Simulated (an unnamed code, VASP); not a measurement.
# CaAl2Si2O8 (glassy CaAl2Si2O8) in two plane-wave programs

Aim: how closely do two programs agree when they are given the same cell, functional and k mesh? Of the first pair: The structure shown is the start of the unnamed-code relaxation below; VASP solves that cell, so the two are compared at the walk's first step.

Main program and level: unnamed code; plane waves, with VASP 6.6.1 beside it; PBE.

### Step 1. Starting point

The cell holds 117 atoms: 18 Al, 9 Ca, 72 O and 18 Si. Its edges and angles: a = 11.536 Å, b = 11.536 Å, c = 11.536 Å, α = 90.0°, β = 90.0°, γ = 90.0°. As first built, before any earlier steps moved the atoms or strained the cell (in the runner's words): 117 atoms (18 Al, 9 Ca, 72 O, 18 Si) placed at random at 2.71 g/cm^3, melted at 4500 K for 20 ps at fixed volume with the Morse and Coulomb pair potential with partial charges (Pedone, Malavasi, Menziani, Cormack and Segre, J. Phys. Chem. B 110, 11780 (2006)). Quenched from 4500 K to 300 K at 20 K/ps and fixed volume, held 5 ps. The density is a measured one.

### Step 2. The unnamed code: relaxation, PBE

The unnamed code runs on its default PAW (the set named soft_2) files.

The two programs are compared at the cell with which this relaxation starts, whose forces are those of its first step.

File input.yaml:

```yaml
crystal:
  lattice:
    - [11.5363, 0.0, 0.0]
    - [0.0, 11.5363, 0.0]
    - [0.0, 0.0, 11.5363]
  atoms:
    - { symbol: Al, position: [0.34186, 0.00116, 0.95612] }
    - { symbol: Al, position: [0.84242, 0.96164, 0.09646] }
    - { symbol: Al, position: [0.60242, 0.85802, 0.40872] }
    - { symbol: Al, position: [0.30961, 0.21849, 0.27731] }
    - { symbol: Al, position: [0.96786, 0.51355, 0.30407] }
    - { symbol: Al, position: [0.8084, 0.98148, 0.51736] }
    - { symbol: Al, position: [0.88739, 0.67523, 0.89892] }
    - { symbol: Al, position: [0.99628, 0.82623, 0.63246] }
    - { symbol: Al, position: [0.44038, 0.98926, 0.5442] }
    - { symbol: Al, position: [0.40799, 0.64197, 0.68132] }
    - { symbol: Al, position: [0.09846, 0.95691, 0.4056] }
    - { symbol: Al, position: [0.94408, 0.08585, 0.28961] }
    - { symbol: Al, position: [0.76985, 0.17982, 0.78987] }
    - { symbol: Al, position: [0.55787, 0.88622, 0.70404] }
    - { symbol: Al, position: [0.10797, 0.95687, 0.11814] }
    - { symbol: Al, position: [0.60524, 0.0418, 0.97654] }
    - { symbol: Al, position: [0.50128, 0.15082, 0.78436] }
    - { symbol: Al, position: [0.34172, 0.60271, 0.13761] }
    - { symbol: Ca, position: [0.24571, 0.7271, 0.90673] }
    - { symbol: Ca, position: [0.40647, 0.32734, 0.52152] }
    - { symbol: Ca, position: [0.21624, 0.75756, 0.53672] }
    - { symbol: Ca, position: [0.98744, 0.17915, 0.94934] }
    - { symbol: Ca, position: [0.7041, 0.48925, 0.44338] }
    - { symbol: Ca, position: [0.09201, 0.45686, 0.90862] }
    - { symbol: Ca, position: [0.66277, 0.6513, 0.753] }
    - { symbol: Ca, position: [0.34587, 0.30846, 0.00506] }
    - { symbol: Ca, position: [0.902, 0.78842, 0.33557] }
    - { symbol: O, position: [0.39859, 0.71173, 0.05113] }
    - { symbol: O, position: [0.82351, 0.82302, 0.15519] }
    - { symbol: O, position: [0.74155, 0.96636, 0.99371] }
[... 81 atom lines left out ...]
    - { symbol: Si, position: [0.91894, 0.57286, 0.58092] }
    - { symbol: Si, position: [0.46994, 0.8252, 0.09376] }
    - { symbol: Si, position: [0.83197, 0.9171, 0.77519] }
    - { symbol: Si, position: [0.07684, 0.6703, 0.1093] }
    - { symbol: Si, position: [0.72181, 0.73044, 0.10734] }
    - { symbol: Si, position: [0.95067, 0.30592, 0.64205] }
kpoints:
  mp_grid: { grid: [1, 1, 1] }
hamiltonian:
  xc: pbe
scf:
  occupations: { method: gaussian, width: 0.05 }
output:
  forces: true
relax:
  f_tol: 0.05
  max_steps: 150
  cell: {}
```

Launch:

```bash
$ dft run input.yaml --threads 4 --pin off --max-ram 8192MiB --backend cpu --events-out ev --progress --plain --runs-dir out
```

Numbers of over 12 decimals in the logs are rounded to 6 here.

The program printed:

```text
Engine: dft, x86_64-unknown-linux-gnu
Pseudopotentials: kind: paw
Pseudopotential: Al, paw, valence charge 3, recommended cutoff 420 eV (normal), Al.paw
Pseudopotential: Ca, paw, valence charge 10, recommended cutoff 420 eV (normal), Ca.paw
Pseudopotential: O, paw, valence charge 6, recommended cutoff 420 eV (normal), O.paw
Pseudopotential: Si, paw, valence charge 4, recommended cutoff 420 eV (normal), Si.paw
Functional definition: PBE
  parameter kappa = 0.804
  parameter beta = 0.066725
  exchange = pbe_x(kappa = kappa, mu = beta*pi^2/3)
  correlation = pbe_c(beta = beta)
Crystal: 117 atoms, lattice volume = 1535.323 Å³
Basis set: ecut = 420 eV, 30047 PW (Γ), exchange–correlation on 160×160×160 points (8 copies of the dense FFT grid, shifted against one another)
Bands: 441, of which v1, the nominal top of the filled ones, is band 324 counted from 1 (323 counted from 0)
Symmetry: 1 space group operations
Space group: P1 (ITA 1), of the structure as read, at distance tolerance 1.2e-4 Å
k-points: 1
Non-local potential: Al, projectors of the file, l = 0: 2, l = 1: 2, l = 2: 1
Non-local potential: Ca, projectors of the file, l = 0: 3, l = 1: 2, l = 2: 2
Non-local potential: O, projectors of the file, l = 0: 2, l = 1: 2, l = 2: 1
Non-local potential: Si, projectors of the file, l = 0: 2, l = 1: 2, l = 2: 2
PAW form: soft (Blöchl's): semilocal exchange-correlation on the pseudo side does not see the compensation charge
PAW one-centre angular grid: Al, 110 points (default); XC on 64 Gauss nodes
PAW one-centre angular grid: Ca, 110 points (default); XC on 64 Gauss nodes
PAW one-centre angular grid: O, 110 points (default); XC on 64 Gauss nodes
PAW one-centre angular grid: Si, 110 points (default); XC on 64 Gauss nodes
Initial density: superposition of atomic densities (neutral atoms: chi_scale 0, normalization atom), corrected by the library's trained network
Initial wavefunctions: pseudopotential atomic-orbital guess
Functional: x = pbe(κ = 0.804, μ = 0.219515), c = pbe(β = 0.066725)
SCF iter   1: F=—  HF=-78472.459597 eV  |F-HF|=—  |Δ(HF+E_count)|=         —  Δρ=2.37e-3  dr2=1.31e-1  ethr=1.77e-3  ⟨swp⟩=7.0  Hψ=2118  notcnv=0  defer=92
preconditioner: auto → Resta (q_TF=auto, 2.363 Å⁻¹)  ε∞=3.4  [insulator: Δε(μ)=2.557 eV  Ē_g=15.467 eV  σ=0.050 eV  W_gap=1.00  n_scr=340 (ndim 8)  ℏωp=23.8 eV  f_vac=0.108  D(μ)=0.00/eV (n_scr^D=0)  ε∞_Penn≈3.4]
SCF iter   2: F=—  HF=-78472.457406 eV  |F-HF|=—  |Δ(HF+E_count)|=   2.19e-3  Δρ=1.31e-3  dr2=3.62e-2  ethr=2.02e-5  ⟨swp⟩=2.0  Hψ=820  notcnv=0  defer=103
SCF iter   3: F=—  HF=-78472.457023 eV  |F-HF|=—  |Δ(HF+E_count)|=   3.83e-4  Δρ=5.62e-4  dr2=1.04e-2  ethr=5.59e-6  ⟨swp⟩=2.0  Hψ=552  notcnv=0  defer=103
SCF iter   4: F=—  HF=-78472.456230 eV  |F-HF|=—  |Δ(HF+E_count)|=   7.93e-4  Δρ=2.04e-4  dr2=7.64e-4  ethr=1.61e-6  ⟨swp⟩=2.0  Hψ=554  notcnv=0  defer=103
SCF iter   5: F=—  HF=-78472.456272 eV  |F-HF|=—  |Δ(HF+E_count)|=   4.21e-5  Δρ=1.13e-4  dr2=1.94e-4  ethr=1.18e-7  ⟨swp⟩=2.0  Hψ=643  notcnv=0  defer=103
SCF iter   6: F=—  HF=-78472.456311 eV  |F-HF|=—  |Δ(HF+E_count)|=   3.91e-5  Δρ=5.67e-5  dr2=4.42e-5  ethr=2.99e-8  ⟨swp⟩=2.0  Hψ=602  notcnv=0  defer=103
SCF iter   7: F=—  HF=-78472.456837 eV  |F-HF|=—  |Δ(HF+E_count)|=   5.26e-4  Δρ=1.58e-5  dr2=3.92e-6  ethr=6.81e-9  ⟨swp⟩=2.0  Hψ=750  notcnv=0  defer=113
SCF iter   8: F=—  HF=-78472.456840 eV  |F-HF|=—  |Δ(HF+E_count)|=   2.79e-6  Δρ=1.14e-5  dr2=1.69e-6  ethr=6.05e-10  ⟨swp⟩=2.0  Hψ=643  notcnv=0  defer=113
SCF iter   9: F=-78472.456840 eV  HF=-78472.456840 eV  |F-HF|=3.37e-8  |Δ(HF+E_count)|=   1.63e-8  Δρ=2.48e-6  dr2=9.61e-8  ethr=1.54e-11  ⟨swp⟩=3.0  Hψ=1639  notcnv=0
SCF 1 converged in 9 iterations: F = -78472.456840 eV  dr2 = 9.61e-8
  greatest PAW one-centre occupation: 0.995 electrons in one spin orbital (limit 2), on the Ca atom at site 25 (counted from 0), in its partial waves of l = 0
relax step   1: F+E_penalty+E_count = -78472.45683985 eV  Δ(F+E_penalty+E_count) = +0.000e0 eV  max|allowed force component| = 4.542e0 eV/Å  Δτ_max = 0.0000 Å  P = +6.341 GPa  Ω = 1535.323 Å³  (9 SCF iters, dr2 threshold 1.00e-7 eV, accepted)
Crystal: 117 atoms, lattice volume = 1546.335 Å³
Basis set: ecut = 420 eV, 30253 PW (Γ), exchange–correlation on 160×160×160 points (8 copies of the dense FFT grid, shifted against one another)
Initial density: handed on by an earlier stage of this run
Initial wavefunctions: those handed on with the density
iter 1 solved again at ethr=2.79e-4 eV; its pass at ethr=3.10e-3 eV (dr2=1.81e0 eV) is discarded
SCF iter   1: F=—  HF=-78478.196951 eV  |F-HF|=—  |Δ(HF+E_count)|=         —  Δρ=1.06e-2  dr2=1.88e0  ethr=2.79e-4  ⟨swp⟩=8.0  Hψ=2195  notcnv=0
[...]
- { symbol: Al, position: [0.085208, 0.977452, 0.386315] }
    - { symbol: Al, position: [0.936002, 0.097122, 0.257555] }
    - { symbol: Al, position: [0.781886, 0.178105, 0.797630] }
    - { symbol: Al, position: [0.565998, 0.873428, 0.701524] }
    - { symbol: Al, position: [0.101463, 0.962966, 0.094262] }
    - { symbol: Al, position: [0.611495, 0.038946, 0.984011] }
    - { symbol: Al, position: [0.509764, 0.139096, 0.781599] }
    - { symbol: Al, position: [0.323367, 0.631450, 0.177825] }
    - { symbol: Ca, position: [0.246627, 0.727928, 0.921108] }
    - { symbol: Ca, position: [0.435401, 0.318811, 0.532817] }
    - { symbol: Ca, position: [0.245879, 0.806253, 0.493952] }
    - { symbol: Ca, position: [0.990951, 0.224130, 0.975809] }
    - { symbol: Ca, position: [0.694684, 0.487069, 0.436025] }
    - { symbol: Ca, position: [0.216466, 0.446233, 0.896074] }
    - { symbol: Ca, position: [0.667460, 0.626653, 0.755863] }
    - { symbol: Ca, position: [0.322488, 0.227173, 0.023843] }
    - { symbol: Ca, position: [0.908784, 0.779916, 0.330165] }
    - { symbol: O, position: [0.385675, 0.729765, 0.064947] }
    - { symbol: O, position: [0.831766, 0.827989, 0.145619] }
    - { symbol: O, position: [0.729496, 0.955570, 0.987751] }
    - { symbol: O, position: [0.012316, 0.644360, 0.978452] }
    - { symbol: O, position: [0.994245, 0.643055, 0.217195] }
    - { symbol: O, position: [0.307194, 0.962725, 0.615177] }
    - { symbol: O, position: [0.140494, 0.054603, 0.759867] }
    - { symbol: O, position: [0.829585, 0.444321, 0.263643] }
    - { symbol: O, position: [0.223857, 0.231950, 0.637613] }
    - { symbol: O, position: [0.497846, 0.136630, 0.499242] }
    - { symbol: O, position: [0.955631, 0.444527, 0.626381] }
    - { symbol: O, position: [0.253239, 0.287240, 0.431219] }
    - { symbol: O, position: [0.405435, 0.927399, 0.420178] }
    - { symbol: O, position: [0.851371, 0.046029, 0.803037] }
    - { symbol: O, position: [0.597753, 0.106670, 0.114444] }
    - { symbol: O, position: [0.662879, 0.178169, 0.319484] }
    - { symbol: O, position: [0.042110, 0.844746, 0.467274] }
    - { symbol: O, position: [0.071705, 0.420442, 0.277346] }
    - { symbol: O, position: [0.150861, 0.084967, 0.466820] }
    - { symbol: O, position: [0.490734, 0.505197, 0.709808] }
    - { symbol: O, position: [0.280932, 0.604434, 0.791506] }
    - { symbol: O, position: [0.193829, 0.244891, 0.876666] }
    - { symbol: O, position: [0.483244, 0.930560, 0.986070] }
    - { symbol: O, position: [0.824227, 0.251167, 0.666107] }
[...]
- { symbol: O, position: [0.888484, 0.924482, 0.626421] }
    - { symbol: O, position: [0.194452, 0.610758, 0.101684] }
    - { symbol: O, position: [0.633620, 0.425738, 0.853583] }
    - { symbol: O, position: [0.089995, 0.375871, 0.043433] }
    - { symbol: O, position: [0.748022, 0.437330, 0.049026] }
    - { symbol: O, position: [0.701741, 0.860572, 0.754862] }
    - { symbol: O, position: [0.130743, 0.839303, 0.684887] }
    - { symbol: O, position: [0.025399, 0.257378, 0.754240] }
    - { symbol: Si, position: [0.436286, 0.642303, 0.416856] }
    - { symbol: Si, position: [0.634165, 0.179210, 0.460040] }
    - { symbol: Si, position: [0.158570, 0.212412, 0.512888] }
    - { symbol: Si, position: [0.094199, 0.331152, 0.177631] }
    - { symbol: Si, position: [0.761966, 0.421254, 0.910241] }
    - { symbol: Si, position: [0.736114, 0.487758, 0.174957] }
    - { symbol: Si, position: [0.215405, 0.943483, 0.723006] }
    - { symbol: Si, position: [0.476910, 0.442702, 0.271539] }
    - { symbol: Si, position: [0.662136, 0.073954, 0.231367] }
    - { symbol: Si, position: [0.345893, 0.964377, 0.301547] }
    - { symbol: Si, position: [0.151995, 0.195110, 0.759665] }
    - { symbol: Si, position: [0.501161, 0.397008, 0.805919] }
    - { symbol: Si, position: [0.897264, 0.562686, 0.575626] }
    - { symbol: Si, position: [0.474277, 0.833071, 0.097440] }
    - { symbol: Si, position: [0.831602, 0.914659, 0.764825] }
    - { symbol: Si, position: [0.070558, 0.676491, 0.098973] }
    - { symbol: Si, position: [0.729604, 0.743791, 0.097690] }
    - { symbol: Si, position: [0.952277, 0.304423, 0.641175] }
```

It took 12 min on 4 threads of Intel Xeon Platinum 8259CL at 2.50GHz (Skylake/Cascade Lake), shared host; peak memory 2.3 GiB.

### Step 3. VASP: single point, PBE, start cell, pair 1

The same cell, functional, mesh and smearing now go to VASP, with its own data sets.

Lines of VASP's logs that name or quote its potential files are left out.

File INCAR:

```
SYSTEM = CaAl2Si2O8
PREC = Accurate
ENCUT = 520
EDIFF = 1E-06
NELM = 120
ISMEAR = 0
SIGMA = 0.05
LREAL = Auto
ALGO = Normal
GGA = PE
NBANDS = 416
LORBIT = 11
LWAVE = .FALSE.
LCHARG = .FALSE.
ISIF = 2
LASPH = .TRUE.
GGA_COMPAT = .FALSE.
EFERMI = MIDGAP
NCORE = 4
```

File POSCAR:

```
CaAl2Si2O8
1.0
   11.5363000000      0.0000000000      0.0000000000
    0.0000000000     11.5363000000      0.0000000000
    0.0000000000      0.0000000000     11.5363000000
Al Ca O Si
18 9 72 18
Direct
    0.3418600418      0.0011615509      0.9561211134
    0.8424191465      0.9616428144      0.0964607370
    0.6024201867      0.8580220695      0.4087185666
    0.3096140010      0.2184929310      0.2773072822
    0.9678579787      0.5135528722      0.3040662951
    0.8083961062      0.9814758631      0.5173582518
    0.8873902378      0.6752338271      0.8989190642
    0.9962813034      0.8262267798      0.6324558134
    0.4403838319      0.9892599880      0.5442039475
    0.4079904302      0.6419735964      0.6813189671
    0.0984631121      0.9569099278      0.4055979820
    0.9440808578      0.0858507494      0.2896075865
    0.7698482182      0.1798236870      0.7898719693
    0.5578738417      0.8862200186      0.7040385566
    0.1079722268      0.9568665863      0.1181401316
    0.6052373811      0.0417984969      0.9765436058
    0.5012785729      0.1508195869      0.7843589366
    0.3417213491      0.6027062403      0.1376091121
    0.2457113633      0.7270962094      0.9067291939
    0.4064734794      0.3273406551      0.5215190312
    0.2162391755      0.7575565823      0.5367232128
    0.9874396470      0.1791475603      0.9493425102
    0.7040992346      0.4892469856      0.4433830604
    0.0920139039      0.4568622522      0.9086188813
    0.6627688254      0.6513006770      0.7529970614
    0.3458734603      0.3084611184      0.0050622817
    0.9019963073      0.7884156965      0.3355668629
    0.3985940033      0.7117273303      0.0511342458
    0.8235136049      0.8230195123      0.1551884053
    0.7415462497      0.9663583645      0.9937068211
[... 81 atom lines left out ...]
    0.9189428153      0.5728613160      0.5809228262
    0.4699427026      0.8252039215      0.0937562303
    0.8319738564      0.9170964694      0.7751878852
    0.0768357272      0.6703015698      0.1092984752
    0.7218085521      0.7304421695      0.1073394416
    0.9506687586      0.3059213093      0.6420516110
```

File KPOINTS:

```
Automatic mesh
0
Gamma
1 1 1
0 0 0
```

Potentials, in the order of the species: Al, Ca_sv, O and Si (PBE family, release 64).

Launch:

```bash
$ mpirun -np 16 vasp_gam
```

The program printed:

```text
[banner, memory and clock lines left out]
running   16 mpi-ranks, on    1 nodes
[...]
LDA part: xc-table for (Slater+PW92), standard interpolation
 POSCAR, INCAR and KPOINTS ok, starting setup
[...]
entering main loop
       N       E                     dE             d eps       ncg     rms          rms(c)
DAV:   1     0.684870481039E+04    0.68487E+04   -0.37881E+05   832   0.156E+03
DAV:   2    -0.302731098874E+03   -0.71514E+04   -0.68778E+04  1024   0.412E+02
DAV:   3    -0.977480207627E+03   -0.67475E+03   -0.66997E+03  1000   0.137E+02
DAV:   4    -0.998388920356E+03   -0.20909E+02   -0.20812E+02  1032   0.238E+01
[...]
DAV:  19    -0.865069977078E+03   -0.92789E-06   -0.11655E-05   944   0.674E-03    0.101E-02
DAV:  20    -0.865069978712E+03   -0.16348E-05   -0.87348E-06   920   0.613E-03    0.508E-03
DAV:  21    -0.865069978937E+03   -0.22442E-06   -0.17936E-06   608   0.328E-03
   1 F= -.86506998E+03 E0= -.86506998E+03  d E =0.000000E+00
```

Parts of OUTCAR (step 3):

```text
  Total       62.0489441     54.5085585     70.2968478    -18.1524456      7.9849034     14.9173753
  in kB       64.7508321     56.8821045     73.3578864    -18.9428842      8.3326017     15.5669444
  external PRESSURE =      64.9969410 kB  Pullay stress =       0.0000000 kB

 POSITION                                       TOTAL-FORCE (eV/Angst)
 -----------------------------------------------------------------------------------
      3.94380      0.01340     11.03010         0.961988      1.817555     -0.504610
      9.71840     11.09380      1.11280        -0.146040      0.269064     -0.499287
      6.94970      9.89840      4.71510         0.001616      0.339788     -0.765620
      3.57180      2.52060      3.19910        -0.862860     -0.384470      0.250597
     11.16550      5.92450      3.50780         0.322691      0.664980     -0.228000
[...]
5.61250      3.36440      8.54700        -0.217223     -0.237302     -2.030841
      8.70810      9.92720      5.14220         0.527246     -1.671035     -0.621639
     11.43800      7.83070      7.22980         1.409118     -0.088799      1.614160
      0.28250      3.12060      6.06050        -1.673624      0.860588     -0.703628
      5.07820      5.06900     10.36180        -3.245720      0.935949      4.444209
      8.27580      7.08920      2.08530        -0.363791      0.086370      1.265031
      3.30540     10.59330      9.72910         0.763975     -2.069905      1.294429
      7.35490      1.57570      9.86220        -0.160357      0.285254     -0.306164
[...]
-----------------------------------------------------------------------------------
    total drift:                               -0.014971     -0.019751      0.012078

  FREE ENERGIE OF THE ION-ELECTRON SYSTEM (eV)
  ---------------------------------------------------
  free  energy   TOTEN  =      -865.0699789369 eV

  energy  without entropy=     -865.0699789369  energy(sigma->0) =     -865.06997894

[... 3 further parts left out ...]
[key lines of the parts left out:]
E-fermi :   4.5500
```

The run ends at a pressure of 6.50 GPa, with forces up to 5.6 eV/Å.

### Step 4. Comparison

Known differences besides the potentials themselves: the cutoff is 420 eV in the unnamed code and 520 eV in VASP (PREC = Accurate, projectors in real space). Total energies have different zeros and are not compared.

Forces on 10 of the 117 atoms, those with the largest forces and the largest differences (eV/Å; atoms numbered as in POSCAR):

```
 atom        unnamed x, y, z           VASP x, y, z
  O49    1.116, 2.723, 3.434    1.135, 2.754, 3.475
  O51  -0.965, -0.812, 0.094  -1.039, -0.848, 0.126
  O54   -0.196, 4.542, 0.347   -0.196, 4.621, 0.369
  O57   1.120, 0.700, -0.177   1.177, 0.762, -0.178
  O59    0.546, 1.378, 0.135    0.564, 1.460, 0.141
  O71   -3.215, 0.898, 4.390   -3.246, 0.936, 4.444
  O95  -0.570, 0.633, -4.510  -0.600, 0.652, -4.551
Si108   1.161, -3.608, 1.594   1.189, -3.576, 1.582
Si110  -1.877, 0.505, -3.928  -1.880, 0.485, -3.929
Si114   -3.340, 2.412, 0.335   -3.337, 2.434, 0.364
```

The forces differ by 24 meV/Å r.m.s., which is 2.0 % of the r.m.s. force of 1.206 eV/Å (both taken over all components).

### Step 5. The unnamed code: relaxation, PBE

This run makes the geometry at which the two programs are then compared. The cell compared in this pair holds 1582.57 Å³, against 1535.32 Å³ for the pair before.

The structure compared here is the end of the unnamed-code relaxation.

This is the run of step 2 again, met here at its other cell.

(Continued in part 2 of 2.)

[Lines on the potential files, build, host, timing and source positions are cut from VASP's logs without a mark.]

[Logs are printed without paths, hosts, clocks, repeated set-up lines and the standing remarks that a program may print on its own settings, such as how far it seeks lower states.]

[Hosts, paths, dates, database ids (printed as entryN), source tags and the programs' standing remarks are cut or masked in the printed files.]

[VASP runs that did not converge can be left out without a line of their own.]
